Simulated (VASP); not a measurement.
# YB6 (Pm-3m) in VASP: notebook

YB6 is run at these levels: PBEsol; tasks: relaxation of the atoms.

All numbers are computed with VASP 6.6.1; they aren't measurements. Logs are shortened: lines on timing, memory, paths and dates and some standing lists are left out, and cuts for length are marked.

**1. The cell of the first run**

The structure is cubic, space group Pm-3m (No. 221). Conventional cell: a = 4.155 Å, b = 4.155 Å, c = 4.155 Å, α = 90.00°, β = 90.00°, γ = 90.00°. Y (site symmetry m-3m) has 24 B at 3.05 Å and 6 Y at 4.16 Å within 4.2 Å. Within 2.2 Å of B (site symmetry 4mm) lie 5 B at 1.66 to 1.77 Å.

**2. Relaxation of the atoms, PBEsol (10.25 Å³/atom)**

INCAR reads:

```
SYSTEM = YB6
PREC     = Accurate       ! precision mode
ENCUT    = 520            ! plane-wave cutoff, eV
EDIFF    = 1E-6           ! SCF threshold, eV
ISMEAR   = 0              ! smearing method
SIGMA    = 0.1            ! smearing width, eV
LREAL    = .False.        ! projectors in reciprocal space
LASPH    = .True.         ! aspherical terms in the spheres
NELM     = 80             ! most SCF steps
ALGO     = Normal         ! electronic algorithm
ISIF     = 2              ! what is computed and relaxed
LWAVE    = .False.        ! write WAVECAR
LCHARG   = .False.        ! write CHGCAR
GGA      = PS             ! functional
IBRION   = 2              ! ionic algorithm
NSW      = 50             ! ionic steps
EDIFFG   = -0.01          ! ionic threshold
```

KPOINTS reads:

```
regular mesh
0
Gamma
  10 10 10
  0 0 0
```

POSCAR reads:

```
YB6
1.0
    4.1553746395      0.0000000000      0.0000000000
    0.0000000000      4.1553746395      0.0000000000
    0.0000000000      0.0000000000      4.1553746395
Y B
1 6
Direct
    0.0000000000      0.0000000000      0.0000000000
    0.1991836272      0.5000000000      0.5000000000
    0.5000000000      0.1991836272      0.5000000000
    0.8008163728      0.5000000000      0.5000000000
    0.5000000000      0.8008163728      0.5000000000
    0.5000000000      0.5000000000      0.1991836272
    0.5000000000      0.5000000000      0.8008163728
```

Potentials or basis: VASP PAW PBE potentials, release 64 (Y_sv, B).

Run with:

```
cat potpaw_PBE.64/Y_sv/POTCAR potpaw_PBE.64/B/POTCAR > POTCAR
mpirun -np 1 vasp_std > vasp.out
```

OUTCAR:

```text
SYSTEM = YB6
   PREC = Accurate
   ENCUT = 520
   EDIFF = 1E-6
   ISMEAR = 0
   LREAL = .False.
   LASPH = .True.
   NELM = 80
   ISIF = 2
   GGA = PS
   IBRION = 2
   NSW = 50
   EDIFFG = -0.01

 ion  position               nearest neighbor table
   1  0.000  0.000  0.000-   2 3.05   3 3.05   4 3.05   5 3.05   6 3.05   7 3.05   2 3.05   3 3.05
                             4 3.05   5 3.05   2 3.05   4 3.05   6 3.05   7 3.05   2 3.05   4 3.05
   2  0.199  0.500  0.500-   4 1.66   3 1.77   5 1.77   6 1.77   7 1.77   1 3.05   1 3.05   1 3.05
                             1 3.05
   3  0.500  0.199  0.500-   5 1.66   4 1.77   2 1.77   6 1.77   7 1.77   1 3.05   1 3.05   1 3.05
                             1 3.05
   4  0.801  0.500  0.500-   2 1.66   3 1.77   5 1.77   6 1.77   7 1.77   1 3.05   1 3.05   1 3.05
                             1 3.05
   5  0.500  0.801  0.500-   3 1.66   2 1.77   4 1.77   6 1.77   7 1.77   1 3.05   1 3.05   1 3.05
                             1 3.05
   6  0.500  0.500  0.199-   7 1.66   3 1.77   4 1.77   5 1.77   2 1.77   1 3.05   1 3.05   1 3.05
                             1 3.05
   7  0.500  0.500  0.801-   6 1.66   3 1.77   4 1.77   5 1.77   2 1.77   1 3.05   1 3.05   1 3.05
                             1 3.05

  LATTYP: Found a simple cubic cell.
 ALAT       =     4.1553746395

  Lattice vectors:

 A1 = (   4.1553746395,   0.0000000000,   0.0000000000)
 A2 = (   0.0000000000,   4.1553746395,   0.0000000000)
 A3 = (   0.0000000000,   0.0000000000,   4.1553746395)

Analysis of symmetry for initial positions (statically):
=====================================================================
 Subroutine PRICEL returns:
 Original cell was already a primitive cell.

 Routine SETGRP: Setting up the symmetry group for a
 simple cubic supercell.

 Subroutine GETGRP returns: Found 48 space group operations
 (whereof 48 operations were pure point group operations)
 out of a pool of 48 trial point group operations.

The static configuration has the point symmetry O_h .

Analysis of symmetry for dynamics (positions and initial velocities):
=====================================================================
 Subroutine PRICEL returns:
 Original cell was already a primitive cell.

 Routine SETGRP: Setting up the symmetry group for a
 simple cubic supercell.

 Subroutine GETGRP returns: Found 48 space group operations
 (whereof 48 operations were pure point group operations)
 out of a pool of 48 trial point group operations.

[... 120 lines left out ...]
   PSTRESS=    0.0 pullay stress
   NELECT =      29.0000    total number of electrons
   NUPDOWN=      -1.0000    fix difference up-down
   EMIN   =  10.00;   EMAX   =-10.00  energy-range for DOS
   EFERMI =   0.00;   METHOD = LEGACY
   ISMEAR =     0;   SIGMA  =   0.10  broadening in eV -4-tet -1-fermi 0-gaus
   EFERMI_NEDOS =   21; number of points for ismear=-14 and -15
   IALGO  =     38    algorithm
   IMIX   =      4    mixing-type and parameters
     AMIX     =   0.40;   BMIX     =  1.00
     AMIX_MAG =   1.60;   BMIX_MAG =  1.00
  volume/ion in A,a.u.               =      10.25        69.17
  Fermi-wavevector in a.u.,A,eV,Ry     =   1.210405  2.287333 19.933621  1.465080
  Thomas-Fermi vector in A             =   2.345953
   LORBIT       =      0    0 simple, 1 ext, 2 COOP (PROOUT), +10 PAW based schemes
   GGA     = PS    functional components
   LHFCALC =     F    Hartree Fock is set to
   AEXX    =    0.0000 exact exchange contribution
   IVDW    =     0    specifies the selected vdW correction
   LEPSILON=     F    determine dielectric tensor
   LRPA    =     F    only Hartree local field effects (RPA)
 conjugate gradient relaxation of ions
 non-spin polarized calculation
 Gauss-broadening in eV      SIGMA  =   0.10
  energy-cutoff  :      520.00
  volume of cell :       71.75
 maximum number of plane-waves:      1956
 NGX is ok and might be reduce to    32
   NGX = 15   NGY = 15   NGZ = 15

--------------------------------------- Ionic step        1  -------------------------------------------

 number of electron      28.9999999 magnetization

 Free energy of the ion-electron system (eV)
  ---------------------------------------------------
  ext. energy  EPLUGINS =         0.00000000
  ---------------------------------------------------
  free energy    TOTEN  =       -51.74166758 eV

  energy without entropy =      -51.73608990  energy(sigma->0) =      -51.73887874

------------------------ aborting loop because EDIFF is reached ----------------------------------------

  FORCE on cell =-STRESS in cart. coord.  units (eV):
  Direction    XX          YY          ZZ          XY          YZ          ZX
  --------------------------------------------------------------------------------------
  -------------------------------------------------------------------------------------
  Total       -4.1109541     -4.1109541     -4.1109541     -0.0000000      0.0000000     -0.0000000
  in kB      -91.7957661    -91.7957661    -91.7957661     -0.0000000      0.0000000     -0.0000000
  external PRESSURE =     -91.7957661 kB  Pullay stress =       0.0000000 kB
[... 69 lines left out ...]
--------------------------------------- Ionic step        3  -------------------------------------------

 number of electron      28.9999999 magnetization

 Free energy of the ion-electron system (eV)
  ---------------------------------------------------
  ext. energy  EPLUGINS =         0.00000000
  ---------------------------------------------------
  free energy    TOTEN  =       -51.74196733 eV

  energy without entropy =      -51.73640896  energy(sigma->0) =      -51.73918814

 E-fermi :   6.1152     XC(G=0): -11.0943

 val. band max:        6.0797409470   @ k =   0.2000   0.2000   0.0000
 cond. band min:       6.1265894854   @ k =   0.4000   0.3000   0.1000
 fundamental gap:      0.0468485384
 Fermi energy:         6.1152006693

 k-point     1 :       0.0000    0.0000    0.0000
  band No.  band energies     occupation
      1     -38.0838      2.00000
      2     -18.0186      2.00000
      3     -18.0186      2.00000
      4     -18.0186      2.00000
      5      -9.6114      2.00000
      6      -2.2274      2.00000
[... 481 lines left out ...]
      5      -9.2776      2.00000
      6      -4.1245      2.00000
[... 10 lines left out ...]
     17       7.6948      0.00000
     18       7.8564      0.00000

 [... further k-points ...]

------------------------ aborting loop because EDIFF is reached ----------------------------------------

  FORCE on cell =-STRESS in cart. coord.  units (eV):
  Direction    XX          YY          ZZ          XY          YZ          ZX
  --------------------------------------------------------------------------------------
  -------------------------------------------------------------------------------------
  Total       -4.0858527     -4.0858527     -4.0858527      0.0000000      0.0000000     -0.0000000
  in kB      -91.2352648    -91.2352648    -91.2352648      0.0000000      0.0000000     -0.0000000
  external PRESSURE =     -91.2352648 kB  Pullay stress =       0.0000000 kB
[... 22 lines left out ...]
  FREE ENERGIE OF THE ION-ELECTRON SYSTEM (eV)
  ---------------------------------------------------
  free  energy   TOTEN  =       -51.7419673302 eV

  energy  without entropy=      -51.7364089578  energy(sigma->0) =      -51.73918814

 reached required accuracy - stopping structural energy minimisation
```

OSZICAR:

```text
N       E                     dE             d eps       ncg     rms          rms(c)
DAV:   1     0.938919243623E+02    0.93892E+02   -0.14244E+04  2016   0.149E+03
DAV:   2    -0.548582667259E+02   -0.14875E+03   -0.14564E+03  2768   0.283E+02
[... 19 lines left out ...]
   2 F= -.51740746E+02 E0= -.51737986E+02  d E =0.921431E-03
       N       E                     dE             d eps       ncg     rms          rms(c)
DAV:   1    -0.517422538808E+02   -0.15073E-02   -0.61047E-02  2080   0.145E+00    0.101E-01
DAV:   2    -0.517420387842E+02    0.21510E-03   -0.17945E-03  2806   0.278E-01    0.501E-02
DAV:   3    -0.517419669327E+02    0.71852E-04   -0.45209E-04  2188   0.110E-01    0.843E-03
DAV:   4    -0.517419674707E+02   -0.53800E-06   -0.49157E-05  2408   0.417E-02    0.782E-03
DAV:   5    -0.517419673302E+02    0.14043E-06   -0.32367E-06  2088   0.107E-02
   3 F= -.51741967E+02 E0= -.51739188E+02  d E =-.299752E-03
```

CONTCAR:

```text
YB6
   1.00000000000000
     4.1553746394999997    0.0000000000000000    0.0000000000000000
     0.0000000000000000    4.1553746394999997    0.0000000000000000
     0.0000000000000000    0.0000000000000000    4.1553746394999997
  Y               B
     1     6
Direct
     0.0000000000000000    0.0000000000000000    0.0000000000000000
     0.1994866798373983    0.5000000000000000    0.5000000000000000
     0.5000000000000000    0.1994866798373983    0.5000000000000000
     0.8005133201626017    0.5000000000000000    0.5000000000000000
     0.5000000000000000    0.8005133201626017    0.5000000000000000
     0.5000000000000000    0.5000000000000000    0.1994866798373983
     0.5000000000000000    0.5000000000000000    0.8005133201626017

  0.00000000E+00  0.00000000E+00  0.00000000E+00
  0.00000000E+00  0.00000000E+00  0.00000000E+00
  0.00000000E+00  0.00000000E+00  0.00000000E+00
  0.00000000E+00  0.00000000E+00  0.00000000E+00
  0.00000000E+00  0.00000000E+00  0.00000000E+00
  0.00000000E+00  0.00000000E+00  0.00000000E+00
  0.00000000E+00  0.00000000E+00  0.00000000E+00
```

Wall time 87 s (1 thread of Intel Xeon (Emerald Rapids), shared host); peak memory 0.24 GiB.

Results:

```yaml
Free_energy: -51.7420 eV
Energy_gained_by_relaxing: 0.0 meV/atom
Ionic_steps: 3
Pressure_after_relaxing: -9.1 GPa
Band_gap_on_the_k_mesh: zero (an odd number of electrons rules out a gap without spin polarisation)
```

The path:
```tsv
step	energy change (eV)	largest force (eV/Å)	pressure (GPa)
1	0.0000	0.0785	-9.18
2	0.0009	0.1616	-9.00
3	-0.0003	0.0002	-9.12
```

Final structure:
```cif
data_structure
_symmetry_space_group_name_H-M 'P 1'
_symmetry_Int_Tables_number 1
_cell_length_a 4.1554
_cell_length_b 4.1554
_cell_length_c 4.1554
_cell_angle_alpha 90.000
_cell_angle_beta 90.000
_cell_angle_gamma 90.000
_cell_volume 71.75
loop_
_atom_site_label
_atom_site_type_symbol
_atom_site_fract_x
_atom_site_fract_y
_atom_site_fract_z
_atom_site_occupancy
Y1 Y 0.00000 0.00000 0.00000 1
B1 B 0.19949 0.50000 0.50000 1
B2 B 0.50000 0.19949 0.50000 1
B3 B 0.80051 0.50000 0.50000 1
B4 B 0.50000 0.80051 0.50000 1
B5 B 0.50000 0.50000 0.19949 1
B6 B 0.50000 0.50000 0.80051 1
```

Levels at points of the mesh, in eV from the Fermi level:
| k point | band 12 | band 13 | band 14 | band 15 | band 16 | band 17 |
| --- | --- | --- | --- | --- | --- | --- |
| (0.00, 0.00, 0.00) | -1.93 | -1.93 | -1.93 | 0.93 | 0.93 | 1.12 |
| (0.50, 0.00, 0.00) | -3.79 | -3.27 | -2.48 | -1.31 | 1.10 | 1.10 |
| (0.50, 0.50, 0.00) | -4.44 | -2.92 | -2.92 | 1.46 | 1.46 | 1.75 |
| (0.50, 0.50, 0.50) | -2.49 | -2.49 | -2.49 | 2.34 | 2.65 | 2.65 |

Caveat: the PAW data sets were made with another functional, which shifts forces and pressure a little; an odd number of electrons without spin polarisation forces a metal; a magnetic or distorted state may lie lower.

(Part 1 of 2 ends here.)

The gap in the log of VASP goes by the Fermi energy; the results here count the filled bands.